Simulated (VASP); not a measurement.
# ZrSeS (P3m1) in VASP: further runs

ZrSeS is run at these levels: r2SCAN+D4; tasks: single point.

Everything below comes from runs of VASP 6.6.1. Logs are shortened: lines on timing, memory, paths and dates and some standing lists are left out, and cuts for length are marked.

**1. The cell of the first run**

The structure is trigonal, space group P3m1 (No. 156). Conventional cell: a = 3.699 Å, b = 3.699 Å, c = 6.151 Å, α = 90.00°, β = 90.00°, γ = 120.00°. Within 3.3 Å of Zr (site symmetry 3m) lie 3 S at 2.53 Å and 3 Se at 2.66 Å. Within 3.5 Å of Se (site symmetry 3m) lie 3 Zr at 2.66 Å. S (site symmetry 3m) has 3 Zr at 2.53 Å within 3.3 Å.

**2. Single point, r2SCAN+D4**

POSCAR

```
ZrSeS
1.0
    3.6993417871      0.0000000000      0.0000000000
   -1.8496708936      3.2037239168      0.0000000000
    0.0000000000      0.0000000000      6.1505563326
Zr Se S
1 1 1
Direct
    0.6666666667      0.3333333333      0.0125100000
    0.3333333333      0.6666666667      0.7533780000
    0.0000000000      0.0000000000      0.2341120000
```

INCAR.step1

```
SYSTEM = ZrSeS
  ALGO = Normal
  EDIFF = 1E-5
  ENCUT = 550
  GGA = PE
  GGA_COMPAT = .False.
  ISMEAR = 0
  LASPH = .True.
  LCHARG = .False.
  LREAL = .False.
  LWAVE = .True.
  NBANDS = 19
  NELM = 120
  PREC = Accurate
  SIGMA = 0.01
```

INCAR.step2

```
SYSTEM = ZrSeS
  ALGO = Normal
  EDIFF = 1E-6
  ENCUT = 550
  GGA_COMPAT = .False.
  ISIF = 2
  ISMEAR = 0
  ISTART = 1
  IVDW = 13
  LASPH = .True.
  LCHARG = .False.
  LMIXTAU = .True.
  LREAL = .False.
  LWAVE = .False.
  METAGGA = R2SCAN
  NBANDS = 19
  NELM = 120
  PREC = Accurate
  SIGMA = 0.01
  VDW_A1 = 0.51559235
  VDW_A2 = 5.77342911
  VDW_S6 = 1.0
  VDW_S8 = 0.6018749
```

KPOINTS

```
k-points
0
Gamma
  6 6 4
  0 0 0
```

Potentials or basis: VASP PAW PBE potentials, release 64 (Zr_sv, Se, S).

Command:

```sh
cat potpaw_PBE.64/Zr_sv/POTCAR potpaw_PBE.64/Se/POTCAR potpaw_PBE.64/S/POTCAR > POTCAR
cp INCAR.step1 INCAR
mpirun -np 1 vasp_std > vasp.out
cp INCAR.step2 INCAR
mpirun -np 1 vasp_std > vasp.out
```

OUTCAR:

```text
SYSTEM = ZrSeS
   EDIFF = 1E-6
   ENCUT = 550
   ISIF = 2
   ISMEAR = 0
   ISTART = 1
   IVDW = 13
   LASPH = .True.
   LREAL = .False.
   METAGGA = R2SCAN
   NELM = 120
   PREC = Accurate

 ion  position               nearest neighbor table
   1  0.667  0.333  0.013-   3 2.53   3 2.53   3 2.53   2 2.66   2 2.66   2 2.66
   2  0.333  0.667  0.753-   1 2.66   1 2.66   1 2.66
   3  0.000  0.000  0.234-   1 2.53   1 2.53   1 2.53

  LATTYP: Found a hexagonal cell.
 ALAT       =     3.6993417871
 C/A-ratio  =     1.6626082927

  Lattice vectors:

 A1 = (   3.6993417871,   0.0000000000,   0.0000000000)
 A2 = (  -1.8496708936,   3.2037239168,   0.0000000000)
 A3 = (   0.0000000000,   0.0000000000,   6.1505563326)

Analysis of symmetry for initial positions (statically):
=====================================================================
 Subroutine PRICEL returns:
 Original cell was already a primitive cell.

 Routine SETGRP: Setting up the symmetry group for a
 hexagonal supercell.

 Subroutine GETGRP returns: Found  6 space group operations
 (whereof  6 operations were pure point group operations)
 out of a pool of 24 trial point group operations.

The static configuration has the point symmetry C_3v.

Analysis of symmetry for dynamics (positions and initial velocities):
=====================================================================
 Subroutine PRICEL returns:
 Original cell was already a primitive cell.

 Routine SETGRP: Setting up the symmetry group for a
 hexagonal supercell.

 Subroutine GETGRP returns: Found  6 space group operations
 (whereof  6 operations were pure point group operations)
 out of a pool of 24 trial point group operations.

The dynamic configuration has the point symmetry C_3v.

 Subroutine INISYM returns: Found  6 space group operations
 (whereof  6 operations are pure point group operations),
 and found     1 'primitive' translations

----------------------------------------------------------------------------------------

                                     Primitive cell

  volume of cell :      72.8944

  direct lattice vectors                    reciprocal lattice vectors
     3.699341787  0.000000000  0.000000000     0.270318359  0.156068379  0.000000000
[... 83 lines left out ...]
   LSORBIT =      F    spin-orbit coupling
   LASPH  =      T    aspherical Exc in radial PAW
   ENCUT  =  550.0 eV  40.42 Ry    6.36 a.u.   7.07  7.07 11.76*2*pi/ulx,y,z
   NELM   =    120;   NELMIN=  2; NELMDL=  0     # of ELM steps
   EDIFF  = 0.1E-05   stopping-criterion for ELM
   LREAL  =      F    real-space projection
   EDIFFG = 0.1E-04   stopping-criterion for IOM
   NSW    =      0    number of steps for IOM
   IBRION =     -1    ionic relax: 0-MD 1-quasi-New 2-CG
   NFREE  =      0    steps in history (QN), initial steepest desc. (CG)
   ISIF   =      2    stress and relaxation
   ISYM   =      2    0-nonsym 1-usesym 2-fastsym
   POTIM  = 0.5000    time-step for ionic-motion
   TEBEG  =    0.0;   TEEND  =   0.0 temperature during run
   PSTRESS=    0.0 pullay stress
   NELECT =      24.0000    total number of electrons
   NUPDOWN=      -1.0000    fix difference up-down
   EMIN   =  10.00;   EMAX   =-10.00  energy-range for DOS
   EFERMI =   0.00;   METHOD = LEGACY
   ISMEAR =     0;   SIGMA  =   0.01  broadening in eV -4-tet -1-fermi 0-gaus
   EFERMI_NEDOS =   21; number of points for ismear=-14 and -15
   IALGO  =     38    algorithm
   IMIX   =      4    mixing-type and parameters
     AMIX     =   0.40;   BMIX     =  1.00
     AMIX_MAG =   1.60;   BMIX_MAG =  1.00
  volume/ion in A,a.u.               =      24.30       163.97
  Fermi-wavevector in a.u.,A,eV,Ry     =   1.130439  2.136221 17.386791  1.277893
  Thomas-Fermi vector in A             =   2.267136
   LORBIT       =      0    0 simple, 1 ext, 2 COOP (PROOUT), +10 PAW based schemes
   METAGGA = R2SCAN    functional components
   LHFCALC =     F    Hartree Fock is set to
   AEXX    =    0.0000 exact exchange contribution
   IVDW    =    13    specifies the selected vdW correction
   LEPSILON=     F    determine dielectric tensor
   LRPA    =     F    only Hartree local field effects (RPA)
 non-spin polarized calculation
 Gauss-broadening in eV      SIGMA  =   0.01
  energy-cutoff  :      550.00
  volume of cell :       72.89
 maximum number of plane-waves:      2146
   NGX = 15   NGY = 15   NGZ = 23

 number of electron      24.0000000 magnetization

 Free energy of the ion-electron system (eV)
  ---------------------------------------------------
  ext. energy  EPLUGINS =         0.00000000
  ---------------------------------------------------
  free energy    TOTEN  =       -50.09127886 eV

  energy without entropy =      -50.09127886  energy(sigma->0) =      -50.09127886

 E-fermi :   4.2844     XC(G=0):  -9.9599

 val. band max:        4.1953419798   @ k =   0.0000   0.0000   0.0000
 cond. band min:       5.1308089514   @ k =   0.5000  -0.0000   0.5000
 fundamental gap:      0.9354669716
 Fermi energy:         4.2844014741

 k-point     1 :       0.0000    0.0000    0.0000
  band No.  band energies     occupation
      1     -46.6761      2.00000
      2     -24.0536      2.00000
      3     -23.9052      2.00000
      4     -23.9052      2.00000
      5      -9.4202      2.00000
      6      -7.9921      2.00000
[... 505 lines left out ...]
      6      -7.9484      2.00000
[... 11 lines left out ...]
     18      12.6031      0.00000
     19      12.6854      0.00000

------------------------ aborting loop because EDIFF is reached ----------------------------------------

  DFT-D4 for vdW energy calculation

  Edisp (eV):   -0.31106

  FORCE on cell =-STRESS in cart. coord.  units (eV):
  Direction    XX          YY          ZZ          XY          YZ          ZX
  --------------------------------------------------------------------------------------
  -------------------------------------------------------------------------------------
  Total       1.57264     1.57264     1.21176    -0.00000     0.00000    -0.00000
  in kB      34.56577    34.56577    26.63380    -0.00000     0.00000    -0.00000
  external pressure =       31.92 kB  Pullay stress =        0.00 kB

 VOLUME and BASIS-vectors are now :
 -----------------------------------------------------------------------------
  energy-cutoff  :      550.00
  volume of cell :       72.89
      direct lattice vectors                 reciprocal lattice vectors
     3.699341787  0.000000000  0.000000000     0.270318359  0.156068379  0.000000000
    -1.849670894  3.203723917  0.000000000     0.000000000  0.312136759  0.000000000
     0.000000000  0.000000000  6.150556333     0.000000000  0.000000000  0.162586918

 POSITION                                       TOTAL-FORCE (eV/Angst)
 -----------------------------------------------------------------------------------
      1.84967      1.06791      0.07694         0.000000     -0.000000      0.015142
     -0.00000      2.13582      4.63369         0.000000     -0.000000     -0.472442
      0.00000      0.00000      1.43992        -0.000000      0.000000      0.457300
 -----------------------------------------------------------------------------------
    total drift:                               -0.000000      0.000000     -0.000082

  FREE ENERGIE OF THE ION-ELECTRON SYSTEM (eV)
  ---------------------------------------------------
  free  energy   TOTEN  =       -50.4023437404 eV

  energy  without entropy=      -50.4023437404  energy(sigma->0) =      -50.40234374
```

Wall time 4.3 min (1 thread of AMD EPYC 7R13, shared host); peak memory 0.19 GiB.

Results:

```
Free energy                : -50.4023 eV
Pressure                   : 3.2 GPa
Largest force              : 0.472 eV/Å
Band gap on the k mesh     : 0.94 eV (least direct gap 1.56 eV)
Dispersion energy per atom : -0.104 eV
```

Forces on the atoms (eV/Å):
```
Zr   0.000  0.000  0.015
Se   0.000  0.000 -0.472
S    0.000  0.000  0.457
```

Caveat: the cell stands under pressure; the PAW data sets were made with another functional, which shifts forces and pressure a little. A k mesh can miss the band edges.

**3. Single point, r2SCAN+D4**

This run uses another cell than the first one, of 25.31 Å³/atom.

POSCAR

```
ZrSeS
1.0
    3.7500240000      0.0000000000      0.0000000000
   -1.8750120000      3.2476160000      0.0000000000
    0.0000000000      0.0000000000      6.2348210000
Zr Se S
1 1 1
Direct
    0.6666666667      0.3333333333      0.0125100000
    0.3333333333      0.6666666667      0.7533780000
    0.0000000000      0.0000000000      0.2341120000
```

INCAR.step1

```
SYSTEM = ZrSeS
  PREC = Accurate
  ENCUT = 550
  ISMEAR = 0
  SIGMA = 0.01
  LREAL = .FALSE.
  LASPH = .TRUE.
  NELM = 120
  NBANDS = 19
  GGA = PE
  ALGO = Normal
  EDIFF = 1E-5
  LWAVE = .TRUE.
  LCHARG = .FALSE.
  GGA_COMPAT = .FALSE.
```

INCAR.step2

```
SYSTEM = ZrSeS
  PREC = Accurate
  ENCUT = 550
  EDIFF = 1E-6
  ISMEAR = 0
  SIGMA = 0.01
  LREAL = .FALSE.
  LASPH = .TRUE.
  NELM = 120
  ALGO = Normal
  ISIF = 2
  LWAVE = .FALSE.
  LCHARG = .TRUE.
  METAGGA = R2SCAN
  LMIXTAU = .TRUE.
  IVDW = 13
  LELF = .TRUE.
  LVHAR = .TRUE.
  VDW_S6 = 1.0
  VDW_S8 = 0.6018749
  VDW_A1 = 0.51559235
  VDW_A2 = 5.77342911
  NBANDS = 19
  ISTART = 1
  GGA_COMPAT = .FALSE.
```

KPOINTS

```
Automatic mesh
0
G
  6 6 4
  0 0 0
```

Potentials or basis: VASP PAW PBE potentials, release 64 (Zr_sv, Se, S).

Command:

```sh
cat potpaw_PBE.64/Zr_sv/POTCAR potpaw_PBE.64/Se/POTCAR potpaw_PBE.64/S/POTCAR > POTCAR
cp INCAR.step1 INCAR
mpirun -np 1 vasp_std > vasp.out
cp INCAR.step2 INCAR
mpirun -np 1 vasp_std > vasp.out
```

OUTCAR:

```text
SYSTEM = ZrSeS
   PREC = Accurate
   ENCUT = 550
   EDIFF = 1E-6
   ISMEAR = 0
   LREAL = .FALSE.
   LASPH = .TRUE.
   NELM = 120
   ISIF = 2
   METAGGA = R2SCAN
   IVDW = 13
   ISTART = 1

 ion  position               nearest neighbor table
   1  0.667  0.333  0.013-   3 2.57   3 2.57   3 2.57   2 2.70   2 2.70   2 2.70
   2  0.333  0.667  0.753-   1 2.70   1 2.70   1 2.70
   3  0.000  0.000  0.234-   1 2.57   1 2.57   1 2.57

  LATTYP: Found a hexagonal cell.
 ALAT       =     3.7500240000
 C/A-ratio  =     1.6626082926

  Lattice vectors:

[... 717 lines left out ...]
  DFT-D4 for vdW energy calculation

  Edisp (eV):   -0.29920

  FORCE on cell =-STRESS in cart. coord.  units (eV):
  Direction    XX          YY          ZZ          XY          YZ          ZX
  --------------------------------------------------------------------------------------
  -------------------------------------------------------------------------------------
  Total      -0.25043    -0.25043    -0.32092     0.00000     0.00000    -0.00000
  in kB      -5.28407    -5.28407    -6.77141     0.00000     0.00000    -0.00000
  external pressure =       -5.78 kB  Pullay stress =        0.00 kB

 VOLUME and BASIS-vectors are now :
 -----------------------------------------------------------------------------
  energy-cutoff  :      550.00
  volume of cell :       75.93
      direct lattice vectors                 reciprocal lattice vectors
     3.750024000  0.000000000  0.000000000     0.266664960  0.153959089  0.000000000
    -1.875012000  3.247616000  0.000000000     0.000000000  0.307918178  0.000000000
     0.000000000  0.000000000  6.234821000     0.000000000  0.000000000  0.160389528

 POSITION                                       TOTAL-FORCE (eV/Angst)
 -----------------------------------------------------------------------------------
      1.87501      1.08254      0.07800        -0.000000      0.000000      0.001032
     -0.00000      2.16508      4.69718        -0.000000      0.000000      0.022702
      0.00000      0.00000      1.45965         0.000000     -0.000000     -0.023734
 -----------------------------------------------------------------------------------
    total drift:                               -0.000000      0.000000     -0.000093

  FREE ENERGIE OF THE ION-ELECTRON SYSTEM (eV)
  ---------------------------------------------------
  free  energy   TOTEN  =       -50.4263520120 eV

  energy  without entropy=      -50.4263520120  energy(sigma->0) =      -50.42635201
```

OSZICAR.step1:

```text
N       E                     dE             d eps       ncg     rms          rms(c)
DAV:   1     0.175798416098E+03    0.17580E+03   -0.11982E+04   912   0.119E+03
DAV:   2    -0.101136727868E+02   -0.18591E+03   -0.18249E+03  1160   0.291E+02
DAV:   3    -0.220921981751E+02   -0.11979E+02   -0.11927E+02  1541   0.632E+01
DAV:   4    -0.224108845673E+02   -0.31869E+00   -0.31788E+00  1258   0.960E+00
DAV:   5    -0.224257835703E+02   -0.14899E-01   -0.14896E-01  1322   0.151E+00    0.143E+01
DAV:   6    -0.205501142114E+02    0.18757E+01   -0.57739E+00   991   0.132E+01    0.639E+00
DAV:   7    -0.204964187269E+02    0.53695E-01   -0.47096E-01  1143   0.375E+00    0.330E+00
DAV:   8    -0.204986524251E+02   -0.22337E-02   -0.90973E-02  1127   0.177E+00    0.556E-01
DAV:   9    -0.204989406246E+02   -0.28820E-03   -0.11641E-02  1074   0.672E-01    0.407E-01
DAV:  10    -0.204992863864E+02   -0.34576E-03   -0.16571E-03  1046   0.282E-01    0.172E-01
DAV:  11    -0.204992444789E+02    0.41908E-04   -0.15075E-04  1157   0.763E-02    0.523E-02
DAV:  12    -0.204992840657E+02   -0.39587E-04   -0.88324E-05  1019   0.571E-02    0.197E-02
DAV:  13    -0.204992840599E+02    0.58633E-08   -0.18908E-06   645   0.856E-03
   1 F= -.20499284E+02 E0= -.20499284E+02  d E =-.332833E-23
```

It took 5.6 min on 1 thread of AMD EPYC 7R13, shared host; peak memory 0.2 GiB.

Results:

```
Free energy                : -50.4264 eV
Pressure                   : -0.6 GPa
Largest force              : 0.024 eV/Å
Band gap on the k mesh     : 0.99 eV (least direct gap 1.58 eV)
Dispersion energy per atom : -0.100 eV
```

Forces in eV/Å, atoms in the order of the input:
```
Zr   0.000  0.000  0.001
Se   0.000  0.000  0.023
S    0.000  0.000 -0.024
```

Caveat: the PAW data sets were made with another functional, which shifts forces and pressure a little.
